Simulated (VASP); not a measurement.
# Ag3B (Cmmm) in VASP: notebook

One crystal, Ag3B, is run at these levels: PBE; tasks: single point.

All numbers are computed with VASP 6.6.1; they aren't measurements. Logs are shortened: lines on timing, memory, paths and dates and some standing lists are left out, and cuts for length are marked.

## (1) The cell of the first run

It takes space group Cmmm (No. 65, orthorhombic). Conventional cell: a = 2.845 Å, b = 4.759 Å, c = 9.036 Å, α = 90.00°, β = 90.00°, γ = 90.00°. B (site symmetry mmm) has 4 Ag at 2.72 Å and 6 B at 2.77 to 2.84 Å as nearest neighbours. Ag (site symmetry mm2) has 8 Ag at 2.62 to 2.84 Å and 2 B at 2.72 Å as nearest neighbours. Around Ag (site symmetry mmm) lie 10 Ag at 2.62 to 2.84 Å.

The cell comes from a database or a generator and needn't be the stable form of this composition.

## (2) Single point, PBE (In replaced by B, lengths x 0.940, strained and moved within the space group)

Input file INCAR:

```
ALGO = Normal
EDIFF = 1E-6
ENCUT = 520
GGA = PE
ISIF = 2
ISMEAR = 0
LASPH = T
LCHARG = F
LREAL = F
LWAVE = F
NBANDS = 26
NELM = 100
PREC = Accurate
SIGMA = 0.1
```

Input file KPOINTS:

```
k-points
0
Gamma
  18 18 6
```

Input file POSCAR:

```
Ag3B
1.0
    1.4222563153     -2.3792658278      0.0000000000
    1.4222563153      2.3792658278      0.0000000000
    0.0000000000      0.0000000000      9.0362431215
B Ag
1 3
Direct
    0.0000000000      0.0000000000      0.0000000000
    0.5000000000      0.5000000000      0.7428710000
    0.0000000000      0.0000000000      0.5000000000
    0.5000000000      0.5000000000      0.2571290000
```

Potentials or basis: VASP PAW PBE potentials, release 64 (B, Ag).

On the command line:

```console
> cat potpaw_PBE.64/B/POTCAR potpaw_PBE.64/Ag/POTCAR > POTCAR
> mpirun -np 1 vasp_std > vasp.out
```

OUTCAR:

```text
EDIFF = 1E-6
   ENCUT = 520
   GGA = PE
   ISIF = 2
   ISMEAR = 0
   LASPH = T
   LREAL = F
   NELM = 100
   PREC = Accurate

 ion  position               nearest neighbor table
   1  0.000  0.000  0.000-   2 2.72   4 2.72   2 2.72   4 2.72
   2  0.500  0.500  0.743-   3 2.62   3 2.62   1 2.72   1 2.72   3 3.24   3 3.24
   3  0.000  0.000  0.500-   2 2.62   4 2.62   2 2.62   4 2.62   2 3.24   4 3.24   2 3.24   4 3.24

   4  0.500  0.500  0.257-   3 2.62   3 2.62   1 2.72   1 2.72   3 3.24   3 3.24

  LATTYP: Found a base centered orthorhombic cell.
 ALAT       =     2.8445126306
 B/A-ratio  =     1.6728811834
 C/A-ratio  =     3.1767280708

  Lattice vectors:

 A1 = (   1.4222563153,  -2.3792658278,   0.0000000000)
 A2 = (   1.4222563153,   2.3792658278,   0.0000000000)
 A3 = (   0.0000000000,   0.0000000000,   9.0362431215)

Analysis of symmetry for initial positions (statically):
=====================================================================
 Subroutine PRICEL returns:
 Original cell was already a primitive cell.

 Routine SETGRP: Setting up the symmetry group for a
 base centered orthorhombic supercell.

 Subroutine GETGRP returns: Found  8 space group operations
 (whereof  8 operations were pure point group operations)
 out of a pool of  8 trial point group operations.

The static configuration has the point symmetry D_2h.

Analysis of symmetry for dynamics (positions and initial velocities):
=====================================================================
 Subroutine PRICEL returns:
 Original cell was already a primitive cell.

 Routine SETGRP: Setting up the symmetry group for a
 base centered orthorhombic supercell.

 Subroutine GETGRP returns: Found  8 space group operations
 (whereof  8 operations were pure point group operations)
 out of a pool of  8 trial point group operations.

The dynamic configuration has the point symmetry D_2h.

 Subroutine INISYM returns: Found  8 space group operations
 (whereof  8 operations are pure point group operations),
 and found     1 'primitive' translations

----------------------------------------------------------------------------------------

                                     Primitive cell

  volume of cell :      61.1560

  direct lattice vectors                    reciprocal lattice vectors
     1.422256315 -2.379265828  0.000000000     0.351554073 -0.210148859  0.000000000
     1.422256315  2.379265828  0.000000000     0.351554073  0.210148859  0.000000000
     0.000000000  0.000000000  9.036243122     0.000000000  0.000000000  0.110665460

  length of vectors
     2.771952183  2.771952183  9.036243122     0.409576378  0.409576378  0.110665460

  position of ions in fractional coordinates (direct lattice)
     0.000000000  0.000000000  0.000000000
     0.500000000  0.500000000  0.742871000
     0.000000000  0.000000000  0.500000000
     0.500000000  0.500000000  0.257129000

  ion indices of the primitive-cell ions
   primitive index   ion index
                 1           1
                 2           2
                 3           3
                 4           4

----------------------------------------------------------------------------------------

 KPOINTS: k-points

Automatic generation of k-mesh.
 Grid dimensions read from file:
 generate k-points for:   18   18    6

 Generating k-lattice:

  Cartesian coordinates                     Fractional coordinates (reciprocal lattice)
     0.019530782 -0.011674937  0.000000000     0.055555556 -0.000000000  0.000000000
     0.019530782  0.011674937  0.000000000    -0.000000000  0.055555556  0.000000000
     0.000000000  0.000000000  0.018444243     0.000000000  0.000000000  0.166666667

  Length of vectors
     0.022754243  0.022754243  0.018444243

  Shift w.r.t. Gamma in fractional coordinates (k-lattice)
     0.000000000  0.000000000  0.000000000

 Subroutine IBZKPT returns following result:
 ===========================================

 Found    364 irreducible k-points:

 Following reciprocal coordinates:
            Coordinates               Weight
  0.000000  0.000000  0.000000      1.000000
  0.055556  0.000000  0.000000      4.000000
  0.111111  0.000000  0.000000      4.000000
  0.166667  0.000000  0.000000      4.000000
  0.222222  0.000000  0.000000      4.000000
  0.277778  0.000000  0.000000      4.000000
[... 16 lines left out ...]
 -0.277778  0.055556  0.000000      4.000000
 -0.222222  0.055556  0.000000      4.000000
 [... further k-points ...]
   k-points           NKPTS =    364   k-points in BZ     NKDIM =    364   number of bands    NBANDS=     26
   number of dos      NEDOS =    301   number of ions     NIONS =      4
   total plane-waves  NPLWV =  40320
   dimension x,y,z NGX =    24 NGY =   24 NGZ =   70
   dimension x,y,z NGXF=    48 NGYF=   48 NGZF=  140
   ions per type =               1   3
   NGX,Y,Z   is equivalent  to a cutoff of  14.39, 14.39, 12.88 a.u.
   NGXF,Y,Z  is equivalent  to a cutoff of  28.79, 28.79, 25.76 a.u.
 SYSTEM =  unknown system
   PREC   = accura    normal or accurate (medium, high low for compatibility)
   ISTART =      0    job   : 0-new  1-cont  2-samecut
   ICHARG =      2    charge: 1-file 2-atom 10-const
   ISPIN  =      1    spin polarized calculation?
   LNONCOLLINEAR =      F non collinear calculations
   LSORBIT =      F    spin-orbit coupling
   LASPH  =      T    aspherical Exc in radial PAW
   ENCUT  =  520.0 eV  38.22 Ry    6.18 a.u.   5.15  5.15 16.80*2*pi/ulx,y,z
   NELM   =    100;   NELMIN=  2; NELMDL= -5     # of ELM steps
   EDIFF  = 0.1E-05   stopping-criterion for ELM
   LREAL  =      F    real-space projection
   EDIFFG = 0.1E-04   stopping-criterion for IOM
   NSW    =      0    number of steps for IOM
   IBRION =     -1    ionic relax: 0-MD 1-quasi-New 2-CG
   NFREE  =      0    steps in history (QN), initial steepest desc. (CG)
   ISIF   =      2    stress and relaxation
   ISYM   =      2    0-nonsym 1-usesym 2-fastsym
   POTIM  = 0.5000    time-step for ionic-motion
   TEBEG  =    0.0;   TEEND  =   0.0 temperature during run
   PSTRESS=    0.0 pullay stress
   NELECT =      36.0000    total number of electrons
   NUPDOWN=      -1.0000    fix difference up-down
   EMIN   =  10.00;   EMAX   =-10.00  energy-range for DOS
   EFERMI =   0.00;   METHOD = LEGACY
   ISMEAR =     0;   SIGMA  =   0.10  broadening in eV -4-tet -1-fermi 0-gaus
   EFERMI_NEDOS =   21; number of points for ismear=-14 and -15
   IALGO  =     38    algorithm
   IMIX   =      4    mixing-type and parameters
     AMIX     =   0.40;   BMIX     =  1.00
     AMIX_MAG =   1.60;   BMIX_MAG =  1.00
  volume/ion in A,a.u.               =      15.29       103.18
  Fermi-wavevector in a.u.,A,eV,Ry     =   1.372027  2.592756 25.612408  1.882459
  Thomas-Fermi vector in A             =   2.497671
   LORBIT       =      0    0 simple, 1 ext, 2 COOP (PROOUT), +10 PAW based schemes
   GGA     = PE    functional components
   LHFCALC =     F    Hartree Fock is set to
   AEXX    =    0.0000 exact exchange contribution
   IVDW    =     0    specifies the selected vdW correction
   LEPSILON=     F    determine dielectric tensor
   LRPA    =     F    only Hartree local field effects (RPA)
 non-spin polarized calculation
 Gauss-broadening in eV      SIGMA  =   0.10
  energy-cutoff  :      520.00
  volume of cell :       61.16
 maximum number of plane-waves:      1671
 NGX is ok and might be reduce to    24
   NGX = 11   NGY = 11   NGZ = 33

 number of electron      36.0000007 magnetization

 Free energy of the ion-electron system (eV)
  ---------------------------------------------------
  ext. energy  EPLUGINS =         0.00000000
  ---------------------------------------------------
  free energy    TOTEN  =       -10.94798429 eV

  energy without entropy =      -10.94343736  energy(sigma->0) =      -10.94571082

 E-fermi :   7.8998     XC(G=0): -11.9860

 val. band max:        7.8945048106   @ k =  -0.4444   0.1667   0.3333
 cond. band min:       7.9376380871   @ k =   0.2778   0.2222   0.1667
 fundamental gap:      0.0431332765
 Fermi energy:         7.8997817480

 k-point     1 :       0.0000    0.0000    0.0000
  band No.  band energies     occupation
      1      -1.4137      2.00000
      2       0.2920      2.00000
      3       0.8600      2.00000
      4       0.9181      2.00000
      5       2.1919      2.00000
      6       2.4204      2.00000
[... 18 lines left out ...]
     25      23.4619      0.00000
     26      24.7498      0.00000

 k-point     2 :       0.0556    0.0000    0.0000
  band No.  band energies     occupation
      1      -1.3408      2.00000
      2       0.3678      2.00000
      3       0.9463      2.00000
      4       0.9724      2.00000
      5       2.1914      2.00000
      6       2.4089      2.00000
[... 18 lines left out ...]
     25      23.3025      0.00000
     26      24.5263      0.00000

 k-point     3 :       0.1111    0.0000    0.0000
  band No.  band energies     occupation
      1      -1.1257      2.00000
      2       0.5802      2.00000
      3       1.1246      2.00000
      4       1.1880      2.00000
      5       2.1798      2.00000
      6       2.3100      2.00000
[... 18 lines left out ...]
     25      22.5982      0.00000
     26      23.7254      0.00000

 k-point     4 :       0.1667    0.0000    0.0000
  band No.  band energies     occupation
      1      -0.7795      2.00000
      2       0.8656      2.00000
      3       1.3451      2.00000
      4       1.4980      2.00000
      5       2.0890      2.00000
      6       2.1395      2.00000
[... 18 lines left out ...]
     25      21.1575      0.00000
     26      22.2906      0.00000

 k-point     5 :       0.2222    0.0000    0.0000
  band No.  band energies     occupation
      1      -0.3203      2.00000
      2       1.0788      2.00000
      3       1.5662      2.00000
      4       1.6181      2.00000
      5       1.9250      2.00000
      6       2.0593      2.00000
[... 18 lines left out ...]
     25      19.7146      0.00000
     26      20.6099      0.00000

 k-point     6 :       0.2778    0.0000    0.0000
  band No.  band energies     occupation
      1       0.2213      2.00000
      2       1.1285      2.00000
      3       1.4674      2.00000
      4       1.6125      2.00000
      5       1.8057      2.00000
      6       1.9384      2.00000
[... 427 lines left out ...]
 k-point    21 :      -0.3889    0.0556    0.0000
  band No.  band energies     occupation
      1       0.9211      2.00000
      2       1.1956      2.00000
      3       1.2605      2.00000
      4       1.6208      2.00000
      5       1.6713      2.00000
      6       1.8216      2.00000
[... 18 lines left out ...]
     25      17.3973      0.00000
     26      19.4438      0.00000

 k-point    22 :      -0.3333    0.0556    0.0000
  band No.  band energies     occupation
      1       0.5653      2.00000
      2       1.1631      2.00000
      3       1.3757      2.00000
      4       1.6841      2.00000
      5       1.8027      2.00000
      6       1.8764      2.00000
[... 18 lines left out ...]
     25      18.3682      0.00000
     26      20.3131      0.00000

 k-point    23 :      -0.2778    0.0556    0.0000
  band No.  band energies     occupation
      1       0.0025      2.00000
      2       1.1692      2.00000
      3       1.5672      2.00000
      4       1.6944      2.00000
      5       1.9432      2.00000
      6       1.9970      2.00000
[... 18 lines left out ...]
     25      19.8142      0.00000
     26      19.9871      0.00000

 k-point    24 :      -0.2222    0.0556    0.0000
  band No.  band energies     occupation
      1      -0.5054      2.00000
      2       1.0400      2.00000
      3       1.4833      2.00000
      4       1.6199      2.00000
      5       2.0833      2.00000
      6       2.0840      2.00000
[... 18 lines left out ...]
     25      20.3004      0.00000
     26      21.4897      0.00000

 [... further k-points ...]
[... 5 lines left out ...]
  --------------------------------------------------------------------------------------
  -------------------------------------------------------------------------------------
  Total        3.8315584      2.4449781      3.5464350      0.0000000      0.0000000      0.0000000
  in kB      100.3800226     64.0540833     92.9102962      0.0000000      0.0000000      0.0000000
  external PRESSURE =      85.7814673 kB  Pullay stress =       0.0000000 kB

 VOLUME and BASIS-vectors are now :
 -----------------------------------------------------------------------------
  energy-cutoff  :      520.00
  volume of cell :       61.16
      direct lattice vectors                 reciprocal lattice vectors
     1.422256315 -2.379265828  0.000000000     0.351554073 -0.210148859  0.000000000
     1.422256315  2.379265828  0.000000000     0.351554073  0.210148859  0.000000000
     0.000000000  0.000000000  9.036243122     0.000000000  0.000000000  0.110665460

 POSITION                                       TOTAL-FORCE (eV/Angst)
 -----------------------------------------------------------------------------------
      0.00000      0.00000      0.00000         0.000000     -0.000000      0.000000
      1.42226      0.00000      6.71276        -0.000000     -0.000000      2.449523
      0.00000      0.00000      4.51812         0.000000      0.000000      0.000000
      1.42226      0.00000      2.32348        -0.000000     -0.000000     -2.449523
 -----------------------------------------------------------------------------------
    total drift:                                0.000000     -0.000000      0.000000

  FREE ENERGIE OF THE ION-ELECTRON SYSTEM (eV)
  ---------------------------------------------------
  free  energy   TOTEN  =       -10.9479842869 eV

  energy  without entropy=      -10.9434373550  energy(sigma->0) =      -10.94571082
```

Run time: 5.8 min. Hardware: 1 thread of Intel Xeon Platinum 8375C at 2.90GHz (Ice Lake), shared host; peak memory 0.56 GiB.

What came out:

```
Free energy            : -10.9480 eV
Pressure               : 8.6 GPa
Largest force          : 2.450 eV/Å
Band gap on the k mesh : none (metal or under the smearing width)
```

Forces on the atoms (eV/Å):
```
B    0.000  0.000  0.000
Ag   0.000  0.000  2.450
Ag   0.000  0.000  0.000
Ag   0.000  0.000 -2.450
```

Caveat: forces of over 1 eV/Å show positions far from the minimum, so gaps and moduli don't describe the material at rest.

## (3) Single point, PBE (In replaced by B, lengths x 0.940, strained and moved within the space group)

Input file INCAR:

```
SYSTEM = Ag3B
PREC = Accurate
ENCUT = 520
EDIFF = 1E-6
ISMEAR = 0
SIGMA = 0.1
LREAL = .FALSE.
LASPH = .TRUE.
NELM = 100
ALGO = Normal
ISIF = 2
LWAVE = .FALSE.
LCHARG = .FALSE.
GGA = PE
NBANDS = 26
```

Input file KPOINTS:

```
Automatic mesh
0
G
  8 8 2
  0 0 0
```

POSCAR is that of step 2.

Potentials or basis: VASP PAW PBE potentials, release 64 (B, Ag).

On the command line:

```console
> cat potpaw_PBE.64/B/POTCAR potpaw_PBE.64/Ag/POTCAR > POTCAR
> mpirun -np 1 vasp_std > vasp.out
```

It took 43 s on 1 thread of Intel Xeon Platinum 8375C at 2.90GHz (Ice Lake), shared host; peak memory 0.19 GiB.

Results (log left out):

- Free energy: -10.8773 eV
- Pressure: 8.4 GPa
- Largest force: 2.502 eV/Å
- Band gap on the k mesh: none (metal or under the smearing width)

Forces on the atoms (eV/Å):
```
B    0.000  0.000  0.000
Ag   0.000  0.000  2.502
Ag   0.000  0.000  0.000
Ag   0.000  0.000 -2.502
```

Stress tensor (GPa, compression positive):
```
9.94 0.00 0.00
0.00 6.60 0.00
0.00 0.00 8.72
```

Levels at points of the mesh, in eV from the Fermi level:
```csv
k point,band 15,band 16,band 17,band 18,band 19,band 20,band 21,band 22
"(0.00, 0.00, 0.00)",-3.89,-3.65,-3.45,-2.79,-1.62,1.96,5.95,6.32
"(0.50, 0.00, 0.00)",-2.84,-2.33,-2.19,-0.60,0.58,1.90,4.41,4.48
"(0.50, 0.50, 0.00)",-2.77,-2.56,-2.15,0.68,1.32,2.03,3.54,3.84
"(0.00, 0.00, 0.50)",-3.65,-3.64,-3.55,-3.45,-2.80,4.13,5.37,5.96
"(0.50, 0.00, 0.50)",-2.94,-2.93,-1.67,-0.05,0.52,1.89,4.12,4.41
"(0.50, 0.50, 0.50)",-2.77,-2.55,-1.91,-0.36,1.32,3.21,3.57,3.88
```

Caveat: forces of over 1 eV/Å show positions far from the minimum, so gaps and moduli don't describe the material at rest.
